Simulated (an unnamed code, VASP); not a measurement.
# CsHS: VASP beside the unnamed code, part 2 of 2

Aim: how closely do two programs agree when they are given the same cell, functional and k mesh? The cell is taken from a series of runs on this material, whose earlier steps may have relaxed, scaled, displaced or heated it; both programs get it as it stands.

VASP 6.6.1 and the unnamed code.

So far: The starting structure; the unnamed code: G0W0 gap, HSE06.

## (3) VASP: G0W0 gap, HSE06

Level of this step: G0W0 on HSE06; plane waves and PAW (Cs_sv_GW, H_GW, S_GW) (VASP).

The same cell, functional and mesh now go to VASP, with its own data sets.

Lines of VASP's logs that name or quote its potential files are left out.

The run reads the wave functions of an earlier VASP run, which isn't shown here.

Input file INCAR:

```
SYSTEM = CsHS
PREC = Accurate
ENCUT = 320
ISMEAR = 0
SIGMA = 0.01
LREAL = .FALSE.
LHFCALC = .TRUE.
AEXX = 0.25
GGA = PE
HFSCREEN = 0.2
LASPH = .TRUE.
NBANDS = 750
PRECFOCK = Fast
ALGO = EVGW0
NELMGW = 1
ENCUTGW = 100
NOMEGA = 64
NBANDSGW = 40
LWAVE = .FALSE.
LCHARG = .FALSE.
```

Input file POSCAR:

```
CsHS
1.0
   -4.1549614050      4.1549614050      4.5814441800
    4.1549614050     -4.1549614050      4.5814441800
    4.1549614050      4.1549614050     -4.5814441800
Cs H S
4 4 4
Direct
    0.2500000000      0.7500000000      0.5000000000
    0.2672089400      0.2672089400      0.0000000000
    0.7327910600      0.7327910600      0.0000000000
    0.7500000000      0.2500000000      0.5000000000
    0.0860789500      0.2418383600      0.3279173000
    0.2418383600      0.9139210500      0.1557594100
    0.7581616400      0.0860789500      0.8442405900
    0.9139210500      0.7581616400      0.6720827000
    0.2418012900      0.7513229000      0.9931241900
    0.2486771000      0.2418012900      0.4904783900
    0.7513229000      0.7581987100      0.5095216100
    0.7581987100      0.2486771000      0.0068758100
```

Input file KPOINTS:

```
Automatic mesh
0
Gamma
2 2 2
0 0 0
```

PAW data sets: Cs_sv_GW, H_GW and S_GW (PBE family, release 64).

On the command line:

```console
$ export OMP_NUM_THREADS=3
$ mpirun -np 1 vasp_std
```

Numbers of over 12 decimals in the logs are rounded to 6 here.

The program printed:

```text
[banner, memory and clock lines left out]
running    1 mpi-ranks, on    1 nodes
 distrk:  each k-point on    1 cores,    1 groups
 distr:  one band on    1 cores,    1 groups
 Offloading initialized ...    1 GPUs detected
 POSCAR found type information on POSCAR CsH S
 POSCAR found :  3 types and      12 ions
|                                                                             |
|           W    W    AA    RRRRR   N    N  II  N    N   GGGG   !!!           |
|           W    W   A  A   R    R  NN   N  II  NN   N  G    G  !!!           |
|           W    W  A    A  R    R  N N  N  II  N N  N  G       !!!           |
|           W WW W  AAAAAA  RRRRR   N  N N  II  N  N N  G  GGG   !            |
|           WW  WW  A    A  R   R   N   NN  II  N   NN  G    G                |
|           W    W  A    A  R    R  N    N  II  N    N   GGGG   !!!           |
|                                                                             |
|     The default for ENCUTGWSOFT is different in this version of VASP.       |
|     please manually set ENCUTGWSOFT =100 in the INCAR file.                 |
|                                                                             |

 LDA part: xc-table for (Slater+PW92), standard interpolation
 found WAVECAR, reading the header
 POSCAR, INCAR and KPOINTS ok, starting setup
 FFT: planning ... GRIDC
 FFT: planning ... GRID_SOFT
 FFT: planning ... GRID
 reading WAVECAR
 the WAVECAR file was read successfully
 initial charge from wavefunction

 The Fermi energy was updated, please check that it is located mid-gap
 values below the HOMO (VB) or above the LUMO (CB) will cause erroneous energies
 E-fermi :   3.0225

 calculate exact exchange contribution
 the WAVEDER file was read successfully
energies w=
    0.000    0.000    0.578    0.000    1.155    0.000    1.729    0.000
    2.299    0.000    2.864    0.000    3.424    0.000    3.977    0.000
    4.523    0.000    5.062    0.000    5.593    0.000    6.118    0.000
    6.634    0.000    7.144    0.000    7.648    0.000    8.146    0.000
    8.638    0.000    9.126    0.000    9.610    0.000   10.092    0.000
   10.572    0.000   11.051    0.000   11.531    0.000   12.011    0.000
   12.495    0.000   12.982    0.000   13.474    0.000   13.973    0.000
   14.480    0.000   14.997    0.000   15.526    0.000   16.067    0.000
   16.625    0.000   17.201    0.000   17.797    0.000   18.417    0.000
   19.064    0.000   19.742    0.000   20.455    0.000   21.208    0.000
   22.007    0.000   22.858    0.000   23.770    0.000   24.751    0.000
   25.812    0.000   26.968    0.000   28.233    0.000   29.627    0.000
   31.175    0.000   32.906    0.000   34.858    0.000   37.080    0.000
   39.636    0.000   42.610    0.000   46.116    0.000   50.314    0.000
   55.431    0.000   61.805    0.000   69.960    0.000   80.753    0.000
   95.694    0.000  117.704    0.000  153.277    0.000  220.352    0.000
 responsefunction array rank=     742
 LDA part: xc-table for (Slater+PW92), standard interpolation

 allocating  64 responsefunctions rank=   742
 shmem allocating  64 responsefunctions rank=   742
 response function shared by NCSHMEM nodes    1
 Doing            64  frequencies on each core in blocks of            64
NQ=   1    0.0000    0.0000    0.0000,
|.........|.........|.........|.........|.........|.........|.........|.........
 performed        607000 updates of chi_q(r,r)
 total number of BLAS operations       2654.65 Gflops
NQ=   2    0.5000    0.0000    0.0000,
|.........|.........|.........|.........|.........|.........|.........|.........
 performed       1454000 updates of chi_q(r,r)
 total number of BLAS operations       6034.51 Gflops
NQ=   3    0.5000    0.5000    0.0000,
|.........|.........|.........|.........|.........|.........|.........|.........
 performed       2181000 updates of chi_q(r,r)
 total number of BLAS operations       9239.31 Gflops
NQ=   4    0.5000    0.5000    0.5000,
|.........|.........|.........|.........|.........|.........|.........|.........
 performed       2788000 updates of chi_q(r,r)
 total number of BLAS operations      11731.29 Gflops
 resolving degeneracies of screened two electron integrals

 calculate QP shifts <psi_nk| G(iteration)W_0 |psi_nk>: iteration 1
 entering main loop
```

From OUTCAR (step 3):

```text
ion  position               nearest neighbor table
   1  0.250  0.750  0.500-
   2  0.267  0.267  0.000-
   3  0.733  0.733  0.000-
   4  0.750  0.250  0.500-
   5  0.086  0.242  0.328-  10 1.35
   6  0.242  0.914  0.156-   9 1.35
   7  0.758  0.086  0.844-  12 1.35
   8  0.914  0.758  0.672-  11 1.35
   9  0.242  0.751  0.993-   6 1.35
  10  0.249  0.242  0.490-   5 1.35
  11  0.751  0.758  0.510-   8 1.35
  12  0.758  0.249  0.007-   7 1.35

  LATTYP: Found a body centered tetragonal cell.
 ALAT       =     8.3099228100
 C/A-ratio  =     1.1026442206

 Subroutine GETGRP returns: Found  8 space group operations
 (whereof  8 operations were pure point group operations)

The static configuration has the point symmetry C_4h.

 Found      4 irreducible k-points:

   k-points           NKPTS =      4   k-points in BZ     NKDIM =      8   number of bands    NBANDS=    750

   dimension x,y,z NGX =    48 NGY =   48 NGZ =   48
   dimension x,y,z NGXF=    96 NGYF=   96 NGZF=   96

   ENCUT  =  320.0 eV  23.52 Ry    4.85 a.u.  10.87 10.87 10.87*2*pi/ulx,y,z

   NELECT =      64.0000    total number of electrons

  energy-cutoff  :      320.00
  volume of cell :      316.37
      direct lattice vectors                 reciprocal lattice vectors
    -4.154961405  4.154961405  4.581444180     0.000000000  0.120338061  0.109135893
     4.154961405 -4.154961405  4.581444180     0.120338061  0.000000000  0.109135893
     4.154961405  4.154961405 -4.581444180     0.120338061  0.120338061  0.000000000

 k-points in reciprocal lattice and weights: Automatic mesh
   0.00000000  0.00000000  0.00000000       0.125
   0.50000000  0.00000000  0.00000000       0.500
   0.50000000  0.50000000  0.00000000       0.250
   0.50000000  0.50000000  0.50000000       0.125

 E-fermi :   3.0225

 QP shifts <psi_nk| G(iteration)W_0 |psi_nk>: iteration 1
 for sc-GW calculations column KS-energies equals QP-energies in previous step
 and V_xc(KS)=  KS-energies - (<T + V_ion + V_H > + <T+V_H+V_ion>^1  + <V_x>^1)
 k-point   1 :       0.0000    0.0000    0.0000
  band No.  KS-energies  QP-energies   sigma(KS)   V_xc(KS)     V^pw_x(r,r')   Z            occupation Imag(sigma)
    ...
     29       0.5400      -0.2253     -14.0933     -13.1324     -15.8427       0.7964       2.0000       0.0542
     30       0.5448      -0.2181     -14.1011     -13.1434     -15.8433       0.7965       2.0000       0.0542
     31       0.6238      -0.1486     -14.1432     -13.1743     -15.8976       0.7971       2.0000       0.0538
     32       0.7107      -0.0668     -14.1382     -13.1608     -15.8940       0.7955       2.0000       0.0537
     33       5.3344       5.9241      -6.9539      -7.6551      -3.9176       0.8409       0.0000      -0.0524
     34       5.4180       5.8989      -7.0226      -7.5941      -3.8082       0.8414       0.0000      -0.0537
     35       5.5824       6.0449      -6.3520      -6.8992      -3.2734       0.8450       0.0000      -0.0514
     36       6.0160       6.4777      -6.3316      -6.8739      -3.1758       0.8514       0.0000      -0.0542
    ...

 k-point   2 :       0.5000    0.0000    0.0000
  band No.  KS-energies  QP-energies   sigma(KS)   V_xc(KS)     V^pw_x(r,r')   Z            occupation Imag(sigma)
    ...
     29       0.3565      -0.4207     -13.8981     -12.9189     -15.6474       0.7936       2.0000       0.0554
     30       0.3791      -0.3963     -13.9272     -12.9513     -15.6750       0.7945       2.0000       0.0552
     31       0.4038      -0.3785     -13.9107     -12.9269     -15.6681       0.7953       2.0000       0.0549
     32       0.4238      -0.3592     -13.9151     -12.9306     -15.6741       0.7953       2.0000       0.0548
     33       6.2691       6.8831      -7.2068      -7.9389      -4.0533       0.8387       0.0000      -0.0560
     34       6.3021       6.9083      -7.2411      -7.9646      -4.0739       0.8379       0.0000      -0.0560
     35       6.6585       7.2125      -7.0073      -7.6655      -3.7190       0.8415       0.0000      -0.0581
     36       6.7293       7.2909      -7.1334      -7.8022      -3.8543       0.8398       0.0000      -0.0583
    ...

 k-point   3 :       0.5000    0.5000    0.0000
  band No.  KS-energies  QP-energies   sigma(KS)   V_xc(KS)     V^pw_x(r,r')   Z            occupation Imag(sigma)
    ...
     29       0.1840      -0.6030     -13.6439     -12.6508     -15.3925       0.7925       2.0000       0.0563
     30       0.2203      -0.5634     -13.7217     -12.7346     -15.4712       0.7938       2.0000       0.0561
     31       0.5114      -0.2764     -13.9417     -12.9506     -15.6932       0.7949       2.0000       0.0542
     32       0.5114      -0.2764     -13.9417     -12.9506     -15.6932       0.7949       2.0000       0.0542
     33       6.7027       7.2634      -7.0148      -7.6808      -3.8690       0.8417       0.0000      -0.0573
     34       6.7548       7.3244      -7.1163      -7.7944      -3.9008       0.8399       0.0000      -0.0583
     35       7.0613       7.5750      -6.8760      -7.4875      -3.6180       0.8402       0.0000      -0.0578
     36       7.0900       7.6028      -6.7652      -7.3746      -3.5510       0.8415       0.0000      -0.0574
    ...

 k-point   4 :       0.5000    0.5000    0.5000
  band No.  KS-energies  QP-energies   sigma(KS)   V_xc(KS)     V^pw_x(r,r')   Z            occupation Imag(sigma)
    ...
     29       0.1852      -0.6059     -13.7125     -12.7140     -15.4672       0.7923       2.0000       0.0565
     30       0.1974      -0.5886     -13.7432     -12.7520     -15.4833       0.7929       2.0000       0.0561
     31       0.3478      -0.4527     -13.7347     -12.7256     -15.4837       0.7933       2.0000       0.0552
     32       0.3478      -0.4527     -13.7347     -12.7256     -15.4837       0.7933       2.0000       0.0552
     33       6.5968       7.2253      -7.4170      -8.1718      -4.2501       0.8327       0.0000      -0.0574
     34       6.7327       7.3273      -6.5230      -7.2279      -3.2414       0.8436       0.0000      -0.0611
     35       6.8662       7.4292      -6.5008      -7.1675      -3.2132       0.8443       0.0000      -0.0612
     36       6.9654       7.5337      -6.4337      -7.1077      -3.1406       0.8430       0.0000      -0.0621
    ...
```

## (4) Comparison

Known differences besides the potentials themselves: exact exchange at q = 0 is treated differently, which shows on coarse meshes; VASP keeps PBE cores, the unnamed code makes them for the functional; fixed occupations in the unnamed code, narrow Gaussian smearing in VASP; the cutoff is 420 eV in the unnamed code and 320 eV in VASP; the unnamed code integrates over frequency by contour deformation, VASP on a grid of NOMEGA points; the unnamed code's G0W0 levels solve the quasiparticle equation, VASP's are linearised. Total energies have different zeros and are not compared.

Both answers:

| quantity | unnamed code | VASP | difference |
| --- | --- | --- | --- |
| G0W0 gap on the mesh (eV) | 5.96 | 5.97 | 0.00 |
| Kohn-Sham gap under it (eV) | 4.59 | 4.62 | -0.03 |

## (5) Results

```yaml
difference_in_g0w0_gap_on_the_mesh_g0w0_gap_hse06: -0.0012 eV
```

In words: The difference in G0W0 gap on the mesh is -0.0012 eV (G0W0 gap, HSE06). How closely two codes agree says nothing of how well the functional describes the real material.

[Lines on the potential files, build, host, timing and source positions are cut from VASP's logs without a mark.]

[Logs are printed without paths, hosts, clocks, repeated set-up lines and the standing remarks that a program may print on its own settings, such as how far it seeks lower states.]

[Hosts, paths, dates, database ids (printed as entryN), source tags and the programs' standing remarks are cut or masked in the printed files.]

[VASP runs that did not converge can be left out without a line of their own.]
